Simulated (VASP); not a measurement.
The system is LaP2Ru2.

```
CELL_PARAMETERS angstrom
-2.01271 2.01271 5.47562
2.01271 -2.01271 5.47562
2.01271 2.01271 -5.47562
ATOMIC_POSITIONS crystal
La 0.00000 0.00000 0.00000
P 0.64509 0.64509 0.00000
P 0.35491 0.35491 0.00000
Ru 0.75000 0.25000 0.50000
Ru 0.25000 0.75000 0.50000
```

The cell is a database's computed one.

- Program: VASP 6.6.1
- Task: relaxation of cell and atoms
- Functional: PBEsol
- Potentials or basis: VASP PAW PBE potentials, release 64 (La, P, Ru_pv)
- Cutoff: 600 eV
- k mesh: 14 × 14 × 14
- Occupations: methfessel-paxton, width 0.1 eV
- Spin: no spin polarisation

At the start: pressure -3.4 GPa; volume 17.75 Å³/atom.

Question: How do energy, volume and symmetry change on relaxing?

Answer: Over 7 steps the energy falls by 9.1 meV/atom and the volume is 17.08 Å³/atom (-3.7 %); space group I4/mmm (No. 139, to 0.05 Å).

Step by step:
| step | energy change (eV) | largest force (eV/Å) | pressure (GPa) | volume (Å³) |
| --- | --- | --- | --- | --- |
| 1 | 0.0000 | 0.1561 | -3.39 | 88.73 |
| 2 | 0.0264 | 0.7867 | 6.21 | 83.99 |
| 3 | -0.0216 | 0.3996 | 0.20 | 86.79 |
| 4 | -0.0358 | 0.1885 | 0.11 | 86.27 |
| 5 | -0.0428 | 0.1031 | 0.03 | 85.53 |
| 6 | -0.0452 | 0.0211 | -0.07 | 85.43 |
| 7 | -0.0453 | 0.0088 | -0.07 | 85.41 |

Final structure:
```
La P Ru
1.0
    -2.00736    2.00736    5.29923
     2.00736   -2.00736    5.29923
     2.00736    2.00736   -5.29923
La P Ru
1 2 2
Direct
  0.00000 0.00000 0.00000
  0.64080 0.64080 0.00000
  0.35920 0.35920 0.00000
  0.75000 0.25000 0.50000
  0.25000 0.75000 0.50000
```

Caveat: the PAW data sets were made with another functional, which shifts forces and pressure a little.

Run time: the PBEsol cell relaxation behind this (5 atoms in its input) took 47 min of wall time on 2 MPI ranks of Intel Xeon Platinum 8488C (Sapphire Rapids). Command: `mpirun -np 2 vasp_std > vasp.out`. The host was shared, so the time is rough.
